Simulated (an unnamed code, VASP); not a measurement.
**InP: VASP beside the unnamed code**

Aim: how closely do two programs agree when they are given the same cell, functional and k mesh? The cell is taken from a series of runs on this material, whose earlier steps may have relaxed, scaled, displaced or heated it; both programs get it as it stands.

Main program and level: unnamed code; plane waves, with VASP 6.6.1 beside it; PBE.

## Step 1: Starting point

It takes space group I-4m2 (No. 119, tetragonal). The conventional cell has a = 4.383 Å, b = 4.383 Å, c = 5.701 Å, α = 90.00°, β = 90.00°, γ = 90.00°. Nearest to P lie 4 In at 2.61 Å. Nearest to In lie 4 P at 2.61 Å. Farther neighbours are not listed.

## Step 2: VASP: zone-centre phonons, PBE

Second derivatives magnify differences that forces hide, and they need a tight electronic threshold.

Lines of VASP's logs that name or quote its potential files are left out.

INCAR reads:

```
SYSTEM = InP
PREC = Accurate
ENCUT = 500
EDIFF = 1E-08
NELM = 120
ISMEAR = 0
SIGMA = 0.02
LREAL = .FALSE.
ALGO = Normal
GGA = PE
NBANDS = 15
LORBIT = 11
LWAVE = .FALSE.
LCHARG = .FALSE.
ISIF = 2
IBRION = 8
LASPH = .TRUE.
GGA_COMPAT = .FALSE.
KPAR = 2
```

POSCAR reads:

```
InP
1.0
    0.0000000000      3.0990541527      2.8506357688
    3.0990541527      0.0000000000      2.8506357688
    3.0990541527      3.0990541527      0.0000000000
P In
1 1
Direct
    0.7500000000      0.7500000000      0.7500000000
    0.0000000000      0.0000000000      0.0000000000
```

KPOINTS reads:

```
Automatic mesh
0
Gamma
20 20 20
0 0 0
```

Potentials, in the order of the species: P and In_d (PBE family, release 64).

Run with:

```console
mpirun -np 2 vasp_std
```

Numbers of over 12 decimals in the logs are rounded to 6 here.

What it wrote:

```text
[banner, memory and clock lines left out]
running    2 mpi-ranks, on    1 nodes
 distrk:  each k-point on    1 cores,    2 groups
 distr:  one band on    1 cores,    1 groups

 POSCAR found type information on POSCAR P In
 POSCAR found :  2 types and       2 ions
 LDA part: xc-table for (Slater+PW92), standard interpolation
 POSCAR, INCAR and KPOINTS ok, starting setup
 FFT: planning ... GRIDC
 FFT: planning ... GRID_SOFT
 FFT: planning ... GRID
 WAVECAR not read
 entering main loop
       N       E                     dE             d eps       ncg     rms          rms(c)
DAV:   1     0.111028206024E+03    0.11103E+03   -0.82634E+03 19314   0.126E+03
DAV:   2    -0.937094732521E+00   -0.11197E+03   -0.10759E+03 20819   0.300E+02
DAV:   3    -0.854369129592E+01   -0.76066E+01   -0.75617E+01 25131   0.791E+01
DAV:   4    -0.874806861020E+01   -0.20438E+00   -0.20430E+00 24420   0.144E+01
DAV:   5    -0.875785503688E+01   -0.97864E-02   -0.97862E-02 29179   0.268E+00    0.495E+00
DAV:   6    -0.838651529179E+01    0.37134E+00   -0.65592E-01 30596   0.125E+01    0.300E+00
DAV:   7    -0.836620302465E+01    0.20312E-01   -0.14571E-01 27106   0.286E+00    0.117E+00
DAV:   8    -0.836680618850E+01   -0.60316E-03   -0.12752E-02 24758   0.138E+00    0.254E-01
DAV:   9    -0.836751021150E+01   -0.70402E-03   -0.16149E-03 25185   0.487E-01    0.161E-01
DAV:  10    -0.836759974174E+01   -0.89530E-04   -0.17674E-04 29896   0.116E-01    0.103E-01
DAV:  11    -0.836766956376E+01   -0.69822E-04   -0.74636E-05 23248   0.635E-02    0.148E-02
DAV:  12    -0.836767344836E+01   -0.38846E-05   -0.12759E-05 26447   0.527E-02    0.137E-02
DAV:  13    -0.836767382216E+01   -0.37379E-06   -0.98038E-07 22807   0.673E-03    0.115E-02
DAV:  14    -0.836767420467E+01   -0.38251E-06   -0.55519E-07 22968   0.616E-03    0.165E-03
DAV:  15    -0.836767415162E+01    0.53051E-07   -0.23320E-08 25119   0.111E-03    0.148E-03
DAV:  16    -0.836767415428E+01   -0.26664E-08   -0.37128E-09 17252   0.406E-04
   1 F= -.83676742E+01 E0= -.83676728E+01  d E =-.268672E-05
 Linear response reoptimize wavefunctions to high precision
DAV:   1    -0.836767416172E+01   -0.74374E-08   -0.80645E-10 17233   0.248E-04
DAV:   2    -0.836767416173E+01   -0.56843E-11   -0.11852E-10 12387   0.958E-05
 Linear response DOF=           4
 Linear response progress:
  Degree of freedom:   1/  4
       N       E                     dE             d eps       ncg     rms          rms(c)
RMM:   1    -0.502887689875E-01   -0.50289E-01    0.38609E-02132433   0.167E+00
RMM:   2    -0.482732261775E-01    0.20155E-02   -0.34587E-04103023   0.584E-01    0.139E-01
RMM:   3    -0.488608997350E-01   -0.58767E-03   -0.13153E-03118431   0.247E-01    0.558E-02
RMM:   4    -0.491749818626E-01   -0.31408E-03   -0.17952E-04119509   0.992E-02    0.178E-02
RMM:   5    -0.492146099914E-01   -0.39628E-04   -0.12276E-05123736   0.285E-02    0.113E-02
RMM:   6    -0.492097190001E-01    0.48910E-05   -0.39358E-06117471   0.124E-02    0.353E-03
RMM:   7    -0.492118814459E-01   -0.21624E-05   -0.37710E-07119494   0.483E-03    0.175E-03
RMM:   8    -0.492152437508E-01   -0.33623E-05   -0.13809E-07118197   0.172E-03    0.353E-04
RMM:   9    -0.492149736070E-01    0.27014E-06    0.11094E-07132715   0.638E-04    0.312E-04
RMM:  10    -0.492149111883E-01    0.62419E-07   -0.71443E-08115122   0.251E-04    0.702E-05
RMM:  11    -0.492151016812E-01   -0.19049E-06   -0.15134E-08133598   0.117E-04    0.559E-05
RMM:  12    -0.492151043548E-01   -0.26736E-08    0.80295E-08134527   0.459E-05    0.440E-05
 first order change of Fermi-energy   0.13122E-03
 force on displaced ion       1 direction 1 :  -6.514  -0.000  -0.000
 Linear response progress:
  Degree of freedom:   2/  4
       N       E                     dE             d eps       ncg     rms          rms(c)
RMM:   1    -0.498523025149E-01   -0.49852E-01    0.35132E-02 73070   0.161E+00
RMM:   2    -0.480459211761E-01    0.18064E-02   -0.86314E-04 57793   0.560E-01    0.126E-01
RMM:   3    -0.485175527829E-01   -0.47163E-03   -0.11990E-03 65591   0.231E-01    0.507E-02
RMM:   4    -0.487846430881E-01   -0.26709E-03   -0.14960E-04 65197   0.890E-02    0.172E-02
RMM:   5    -0.488401074287E-01   -0.55464E-04   -0.12637E-05 66413   0.288E-02    0.969E-03
RMM:   6    -0.488360580343E-01    0.40494E-05   -0.30376E-06 64120   0.109E-02    0.367E-03
RMM:   7    -0.488363441853E-01   -0.28615E-06   -0.33450E-07 65245   0.433E-03    0.118E-03
RMM:   8    -0.488388915965E-01   -0.25474E-05   -0.10077E-07 67385   0.153E-03    0.294E-04
RMM:   9    -0.488388069595E-01    0.84637E-07    0.32147E-07 72850   0.524E-04    0.201E-04
RMM:  10    -0.488387600242E-01    0.46935E-07    0.15291E-08 67147   0.205E-04    0.693E-05
RMM:  11    -0.488388699703E-01   -0.10995E-06    0.23225E-08 72639   0.922E-05    0.260E-05
RMM:  12    -0.488388710123E-01   -0.10420E-08    0.69902E-09 73580   0.349E-05    0.260E-05
 first order change of Fermi-energy   0.99151E-03
 force on displaced ion       1 direction 3 :   0.000   0.000  -6.284
 Linear response progress:
  Degree of freedom:   3/  4
       N       E                     dE             d eps       ncg     rms          rms(c)
RMM:   1    -0.233110306981E+00   -0.23311E+00   -0.10668E-01 85232   0.487E+00
RMM:   2    -0.235570051420E+00   -0.24597E-02   -0.12902E-02108049   0.102E+00    0.903E-02
RMM:   3    -0.235404490530E+00    0.16556E-03   -0.15312E-03119642   0.317E-01    0.456E-02
RMM:   4    -0.235108994156E+00    0.29550E-03   -0.15251E-04121471   0.111E-01    0.269E-02
RMM:   5    -0.234996186440E+00    0.11281E-03   -0.26139E-05122566   0.416E-02    0.885E-03
RMM:   6    -0.234973268472E+00    0.22918E-04   -0.33964E-06123688   0.146E-02    0.221E-03
RMM:   7    -0.234986184938E+00   -0.12916E-04   -0.22534E-07127781   0.439E-03    0.106E-03
RMM:   8    -0.234987617650E+00   -0.14327E-05    0.83713E-08124241   0.182E-03    0.327E-04
RMM:   9    -0.234987358435E+00    0.25921E-06    0.17969E-08133349   0.764E-04    0.801E-05
RMM:  10    -0.234987329235E+00    0.29200E-07    0.34676E-07133170   0.343E-04    0.443E-05
RMM:  11    -0.234987498024E+00   -0.16879E-06    0.19755E-07133772   0.163E-04    0.224E-05
RMM:  12    -0.234987528023E+00   -0.29999E-07    0.12612E-07132186   0.882E-05    0.258E-05
RMM:  13    -0.234987561846E+00   -0.33823E-07    0.74131E-08122655   0.535E-05    0.174E-05
RMM:  14    -0.234987559199E+00    0.26470E-08    0.44597E-08138025   0.304E-05    0.125E-05
 first order change of Fermi-energy  -0.22183E-04
 force on displaced ion       2 direction 1 :  -6.503   0.000  -0.000
 Linear response progress:
  Degree of freedom:   4/  4
       N       E                     dE             d eps       ncg     rms          rms(c)
RMM:   1    -0.232575158142E+00   -0.23258E+00   -0.96201E-02 47011   0.493E+00
RMM:   2    -0.235206961567E+00   -0.26318E-02   -0.12284E-02 59300   0.998E-01    0.852E-02
RMM:   3    -0.235009589110E+00    0.19737E-03   -0.14417E-03 66516   0.306E-01    0.407E-02
RMM:   4    -0.234688394890E+00    0.32119E-03   -0.13339E-04 67056   0.103E-01    0.238E-02
RMM:   5    -0.234549047906E+00    0.13935E-03   -0.23831E-05 67192   0.394E-02    0.819E-03
RMM:   6    -0.234518521754E+00    0.30526E-04   -0.30846E-06 67424   0.137E-02    0.223E-03
RMM:   7    -0.234531989586E+00   -0.13468E-04   -0.37596E-07 70179   0.398E-03    0.106E-03
RMM:   8    -0.234534417235E+00   -0.24276E-05   -0.88531E-08 67654   0.164E-03    0.289E-04
RMM:   9    -0.234534740558E+00   -0.32332E-06    0.12239E-08 73477   0.687E-04    0.150E-04
RMM:  10    -0.234534294175E+00    0.44638E-06    0.16571E-07 69855   0.294E-04    0.879E-05
RMM:  11    -0.234534336045E+00   -0.41870E-07    0.12374E-07 69432   0.155E-04    0.452E-05
RMM:  12    -0.234534333594E+00    0.24510E-08    0.76114E-08 79069   0.781E-05    0.625E-05
 first order change of Fermi-energy  -0.83770E-05
 force on displaced ion       2 direction 3 :  -0.000  -0.000  -6.250
 Linear response finished
```

Parts of OUTCAR (step 2):

```text
ion  position               nearest neighbor table
   1  0.750  0.750  0.750-   2 2.61   2 2.61   2 2.61   2 2.61
   2  0.000  0.000  0.000-   1 2.61   1 2.61   1 2.61   1 2.61

  LATTYP: Found a body centered tetragonal cell.
 ALAT       =     4.3827244133
 C/A-ratio  =     1.3008510232

 Subroutine GETGRP returns: Found  8 space group operations
 (whereof  8 operations were pure point group operations)

The static configuration has the point symmetry D_2d.

 Found    641 irreducible k-points:

   k-points           NKPTS =    641   k-points in BZ     NKDIM =    641   number of bands    NBANDS=     15

   dimension x,y,z NGX =    32 NGY =   32 NGZ =   32
   dimension x,y,z NGXF=    64 NGYF=   64 NGZF=   64

   ENCUT  =  500.0 eV  36.75 Ry    6.06 a.u.   7.68  7.68  7.99*2*pi/ulx,y,z

   NELECT =      18.0000    total number of electrons

 k-points in reciprocal lattice and weights: Automatic mesh
   0.00000000  0.00000000  0.00000000       0.000
   0.05000000 -0.00000000  0.00000000       0.001
   0.10000000  0.00000000  0.00000000       0.001
   0.15000000  0.00000000  0.00000000       0.001
   0.20000000  0.00000000  0.00000000       0.001
   0.25000000  0.00000000  0.00000000       0.001
   0.30000000  0.00000000  0.00000000       0.001
   0.35000000  0.00000000  0.00000000       0.001
   0.40000000  0.00000000  0.00000000       0.001
[...]
-0.30000000  0.20000000  0.50000000       0.001
  -0.25000000  0.25000000  0.50000000       0.000

 average (electrostatic) potential at core
       1 -83.5572       2 -96.4504

  Total       -1.0311498     -1.0311498     -0.0134488      0.0000000      0.0000000     -0.0000000
  in kB      -30.1718739    -30.1718739     -0.3935161      0.0000000      0.0000000     -0.0000000
  external PRESSURE =     -20.2457546 kB  Pullay stress =       0.0000000 kB

  energy-cutoff  :      500.00
  volume of cell :       54.76
      direct lattice vectors                 reciprocal lattice vectors
     0.000000000  3.099054153  2.850635769    -0.161339549  0.161339549  0.175399469
     3.099054153  0.000000000  2.850635769     0.161339549 -0.161339549  0.175399469
     3.099054153  3.099054153  0.000000000     0.161339549  0.161339549 -0.175399469

 POSITION                                       TOTAL-FORCE (eV/Angst)
 -----------------------------------------------------------------------------------
      4.64858      4.64858      4.27595        -0.000000      0.000000      0.000000
      0.00000      0.00000      0.00000         0.000000      0.000000     -0.000000
 -----------------------------------------------------------------------------------
    total drift:                                0.000000      0.000000     -0.000000

 Eigenvectors and eigenvalues of the dynamical matrix
 ----------------------------------------------------

   1 f  =    8.077339 THz    50.751419 2PiTHz  269.431035 cm-1    33.405176 meV
             X         Y         Z           dx          dy          dz
      4.648581  4.648581  4.275954     0.000000   -0.887596    0.000000
      0.000000  0.000000  0.000000    -0.000000    0.460622   -0.000000

   2 f  =    8.077339 THz    50.751419 2PiTHz  269.431035 cm-1    33.405176 meV
             X         Y         Z           dx          dy          dz
      4.648581  4.648581  4.275954     0.887596    0.000000   -0.000000
      0.000000  0.000000  0.000000    -0.460622   -0.000000    0.000000

   3 f  =    7.930380 THz    49.828049 2PiTHz  264.529011 cm-1    32.797403 meV
             X         Y         Z           dx          dy          dz
      4.648581  4.648581  4.275954     0.000000   -0.000000   -0.887959
      0.000000  0.000000  0.000000     0.000000    0.000000    0.459922

   4 f/i=    0.002740 THz     0.017217 2PiTHz    0.091401 cm-1     0.011332 meV
             X         Y         Z           dx          dy          dz
      4.648581  4.648581  4.275954    -0.334761    0.316399    0.000000
      0.000000  0.000000  0.000000    -0.645067    0.609685    0.000000

   5 f/i=    0.002740 THz     0.017217 2PiTHz    0.091401 cm-1     0.011332 meV
             X         Y         Z           dx          dy          dz
      4.648581  4.648581  4.275954    -0.316399   -0.334761   -0.000000
      0.000000  0.000000  0.000000    -0.609685   -0.645067   -0.000000

   6 f/i=    0.008945 THz     0.056204 2PiTHz    0.298376 cm-1     0.036994 meV
             X         Y         Z           dx          dy          dz
      4.648581  4.648581  4.275954    -0.000000   -0.000000    0.459922
      0.000000  0.000000  0.000000    -0.000000   -0.000000    0.887959

 ELASTIC MODULI CONTR FROM IONIC RELAXATION (kBar)
 Direction    XX          YY          ZZ          XY          YZ          ZX
 --------------------------------------------------------------------------------
 XX           0.0000      0.0000      0.0000      0.0000      0.0000      0.0000
 YY           0.0000      0.0000      0.0000      0.0000      0.0000      0.0000
 ZZ           0.0000      0.0000      0.0000      0.0000      0.0000      0.0000
 XY           0.0000      0.0000      0.0000   -125.3625      0.0000     -0.0000
 YZ           0.0000      0.0000      0.0000      0.0000   -130.6959      0.0000
 ZX           0.0000      0.0000      0.0000     -0.0000      0.0000   -110.2099
 --------------------------------------------------------------------------------
```

[end of part 1 of 2]

[Lines on the potential files, build, host, timing and source positions are cut from VASP's logs without a mark.]

[Logs are printed without paths, hosts, clocks, repeated set-up lines and the standing remarks that a program may print on its own settings, such as how far it seeks lower states.]

[Hosts, paths, dates, database ids (printed as entryN), source tags and the programs' standing remarks are cut or masked in the printed files.]

[VASP runs that did not converge can be left out without a line of their own.]
